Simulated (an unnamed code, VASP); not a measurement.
# CuI (Marshite): VASP beside the unnamed code, part 2 of 2

Aim: how closely do two programs agree when they are given the same cell, functional and k mesh? The cell is taken from a series of VASP runs on this material, whose earlier steps may have relaxed, scaled or displaced it; both programs get it as it stands.

VASP 6.6.1 and the unnamed code.

So far: Set-up; the unnamed code: zone-centre phonons, PBEsol with D3(BJ); VASP: zone-centre phonons, PBEsol with D3(BJ).

## Step 3: VASP: zone-centre phonons, PBEsol with D3(BJ) (continued)

Level of this step: PBEsol with D3(BJ); plane waves and PAW (I, Cu) (VASP).

Numbers of over 12 decimals in the logs are rounded to 6 here.

OUTCAR, selected parts (step 3):

```text
ion  position               nearest neighbor table
   1  0.000  0.000  0.000-   2 2.54   2 2.54   2 2.54   2 2.54
   2  0.750  0.750  0.750-   1 2.54   1 2.54   1 2.54   1 2.54

  LATTYP: Found a face centered cubic cell.
 ALAT       =     5.8602144698

 Subroutine GETGRP returns: Found 24 space group operations
 (whereof 24 operations were pure point group operations)

The static configuration has the point symmetry T_d .

 Found     16 irreducible k-points:

   k-points           NKPTS =     16   k-points in BZ     NKDIM =     16   number of bands    NBANDS=     15

   dimension x,y,z NGX =    30 NGY =   30 NGZ =   30
   dimension x,y,z NGXF=    60 NGYF=   60 NGZF=   60

   ENCUT  =  450.0 eV  33.07 Ry    5.75 a.u.   7.17  7.17  7.17*2*pi/ulx,y,z

   NELECT =      18.0000    total number of electrons

 k-points in reciprocal lattice and weights: Automatic mesh
   0.00000000  0.00000000  0.00000000       0.005
   0.16666667  0.00000000  0.00000000       0.037
   0.33333333  0.00000000  0.00000000       0.037
   0.50000000  0.00000000  0.00000000       0.019
   0.16666667  0.16666667  0.00000000       0.028
   0.33333333  0.16666667  0.00000000       0.111
   0.50000000  0.16666667  0.00000000       0.111
  -0.33333333  0.16666667  0.00000000       0.111
  -0.16666667  0.16666667  0.00000000       0.056
[...]
-0.33333333  0.33333333  0.16666667       0.111
  -0.33333333  0.50000000  0.16666667       0.056

 Edisp (eV)   -0.70639

 average (electrostatic) potential at core
       1 -91.3271       2 -65.0068

 E-fermi :   5.5968

 k-point     1 :       0.0000    0.0000    0.0000
  band No.  band energies     occupation
    ...
      5       3.1108      2.00000
      6       3.1111      2.00000
      7       5.4431      2.00000
      8       5.4501      2.00000
      9       5.4564      2.00000
     10       6.7647      0.00000
     11      10.1530      0.00000
     12      10.1570      0.00000
     13      10.1620      0.00000
     14      13.6193      0.00000
    ...

 k-point     2 :       0.1667    0.0000    0.0000
  band No.  band energies     occupation
    ...
      5       3.0990      2.00000
      6       3.1006      2.00000
      7       4.3648      2.00000
      8       5.2051      2.00000
      9       5.2055      2.00000
     10       7.7004      0.00000
     11      10.2893      0.00000
     12      10.5441      0.00000
     13      10.5652      0.00000
     14      14.2107      0.00000
    ...

 k-point     3 :       0.3333    0.0000    0.0000
  band No.  band energies     occupation
    ...
      5       3.1099      2.00000
      6       3.1156      2.00000
      7       3.4823      2.00000
      8       4.7677      2.00000
      9       4.7826      2.00000
     10       7.7202      0.00000
     11      10.7871      0.00000
     12      10.8344      0.00000
     13      12.0984      0.00000
     14      14.0188      0.00000
    ...

 Edisp (eV)   -0.70639

  Total      -0.00014     0.00143     0.00143     0.00000    -0.08916     0.00000
  in kB      -0.00434     0.04567     0.04567     0.00000    -2.83910     0.00000
  external pressure =        0.03 kB  Pullay stress =        0.00 kB

  energy-cutoff  :      450.00
  volume of cell :       50.31
      direct lattice vectors                 reciprocal lattice vectors
     0.000000000  2.930107235  2.930107235    -0.170642219  0.170642219  0.170642219
     2.930107235  0.000000000  2.930107235     0.170642219 -0.170642219  0.170642219
     2.930107235  2.930107235  0.000000000     0.170642219  0.170642219 -0.170642219

 POSITION                                       TOTAL-FORCE (eV/Angst)
 -----------------------------------------------------------------------------------
      0.00000      0.00000      0.00000        -0.060407      0.000000      0.000000
      4.38016      4.39516      4.39516         0.060407     -0.000000     -0.000000
 -----------------------------------------------------------------------------------
    total drift:                               -0.000678     -0.000002     -0.000002

  FREE ENERGIE OF THE ION-ELECTRON SYSTEM (eV)
  ---------------------------------------------------
  free  energy   TOTEN  =        -7.0053023445 eV

  energy  without entropy=       -7.0053023445  energy(sigma->0) =       -7.00530234

 Eigenvectors and eigenvalues of the dynamical matrix
 ----------------------------------------------------

   1 f  =    4.825708 THz    30.320816 2PiTHz  160.968285 cm-1    19.957515 meV
             X         Y         Z           dx          dy          dz
      0.000000  0.000000  0.000000     0.000000    0.566082   -0.119229
      4.395161  4.395161  4.395161    -0.000000   -0.798170    0.168112

   2 f  =    4.825708 THz    30.320816 2PiTHz  160.968285 cm-1    19.957515 meV
             X         Y         Z           dx          dy          dz
      0.000000  0.000000  0.000000     0.000000   -0.119229   -0.566082
      4.395161  4.395161  4.395161     0.000000    0.168112    0.798170

   3 f  =    4.825708 THz    30.320816 2PiTHz  160.968285 cm-1    19.957515 meV
             X         Y         Z           dx          dy          dz
      0.000000  0.000000  0.000000     0.578501   -0.000000    0.000000
      4.395161  4.395161  4.395161    -0.815681    0.000000    0.000000

   4 f/i=    0.005123 THz     0.032191 2PiTHz    0.170896 cm-1     0.021188 meV
             X         Y         Z           dx          dy          dz
      0.000000  0.000000  0.000000     0.695733    0.403773    0.135128
      4.395161  4.395161  4.395161     0.493431    0.286366    0.095836

   5 f/i=    0.005123 THz     0.032191 2PiTHz    0.170896 cm-1     0.021188 meV
             X         Y         Z           dx          dy          dz
      0.000000  0.000000  0.000000     0.000000   -0.258867    0.773514
      4.395161  4.395161  4.395161     0.000000   -0.183595    0.548595

   6 f/i=    0.005123 THz     0.032191 2PiTHz    0.170896 cm-1     0.021188 meV
             X         Y         Z           dx          dy          dz
      0.000000  0.000000  0.000000    -0.425784    0.659766    0.220800
      4.395161  4.395161  4.395161    -0.301977    0.467922    0.156597

 ELASTIC MODULI CONTR FROM IONIC RELAXATION (kBar)
 Direction    XX          YY          ZZ          XY          YZ          ZX
 --------------------------------------------------------------------------------
 XX          -0.0000     -0.0000     -0.0000      0.0000      0.0000     -0.0000
 YY          -0.0000     -0.0000     -0.0000      0.0000      0.0000     -0.0000
 ZZ          -0.0000     -0.0000     -0.0000      0.0000      0.0000     -0.0000
 XY           0.0000      0.0000      0.0000   -278.0379      0.0000      0.0000
 YZ           0.0000      0.0000      0.0000      0.0000   -278.0379      0.0000
 ZX          -0.0000     -0.0000     -0.0000      0.0000      0.0000   -278.0379
 --------------------------------------------------------------------------------

 total charge
# of ion       s       p       d       tot
------------------------------------------
    1        1.488   2.772   0.071   4.331
    2        0.366   0.331   9.320  10.018
--------------------------------------------------
tot          1.854   3.103   9.391  14.348

[... 3 further parts left out ...]
```

CONTCAR:

```
CuI
   1.00000000000000
     0.0000000000000000    2.9301072348999999    2.9301072348999999
     2.9301072348999999    0.0000000000000000    2.9301072348999999
     2.9301072348999999    2.9301072348999999    0.0000000000000000
  I               Cu
     1     1
Direct
     0.0000000000000000    0.0000000000000000    0.0000000000000000
     0.7525596332825871    0.7474403667174127    0.7474403667174127
```

The last energy, forces, stress and levels in OUTCAR belong to the last displaced cell, not to the cell of POSCAR.

## Step 4: Comparison

Known differences besides the potentials themselves: the data sets hold 36 valence electrons in the unnamed code (default PAW (the set named soft_2) files) and 18 in VASP; the cutoff is 420 eV in the unnamed code and 450 eV in VASP; the unnamed code makes its cores anew for this functional, VASP keeps those of its PBE data sets; VASP leaves aspherical gradient terms in its spheres out (LASPH is not set), the unnamed code keeps them; the unnamed code takes the dispersion share of the force constants at frozen C6 weights, VASP differentiates the full forces; VASP uses finite displacements, the unnamed code perturbation theory. Total energies have different zeros and are not compared.

The two programs side by side:

```csv
quantity,unnamed code,VASP,difference
optical mode 1 to 3 (cm⁻¹),160.7,161.0,-0.19 %
```

Modes are paired by rising frequency and degeneracy, not by their patterns, so a pair may still set unlike modes beside each other.

## Step 5: Outcome

```yaml
r_m_s_difference_of_the_optical_zone_centre_modes_each_program_s_sorted_by_frequency_zone_centre_phonons_pbesol_with_d3_bj: 0.30 cm⁻¹
```

In words: The r.m.s. difference of the optical zone-centre modes, each program's sorted by frequency is 0.30 cm⁻¹ (zone-centre phonons, PBEsol with D3(BJ)). Such differences can come from data sets, numerical settings and the points named under the comparisons, not from the functional's error against experiment.

Wall times of the underlying runs (PBEsol+D3(BJ), CuI, 2 atoms, k-mesh 6×6×6), on shared hosts:

| program | run | cutoff | hardware | wall time |
| --- | --- | --- | --- | --- |
| VASP | finite displacements | 450 eV | 2 MPI ranks of AMD EPYC 7R43 (Zen 3) | not given |
| unnamed code | DFPT phonons | 420 eV | 4 threads of AMD EPYC 9R14 (Zen 4) | 3.4 s |

[Lines on the potential files, build, host, timing and source positions are cut from VASP's logs without a mark.]

[Logs are printed without paths, hosts, clocks, repeated set-up lines and the standing remarks that a program may print on its own settings, such as how far it seeks lower states.]

[Hosts, paths, dates, database ids (printed as entryN), source tags and the programs' standing remarks are cut or masked in the printed files.]
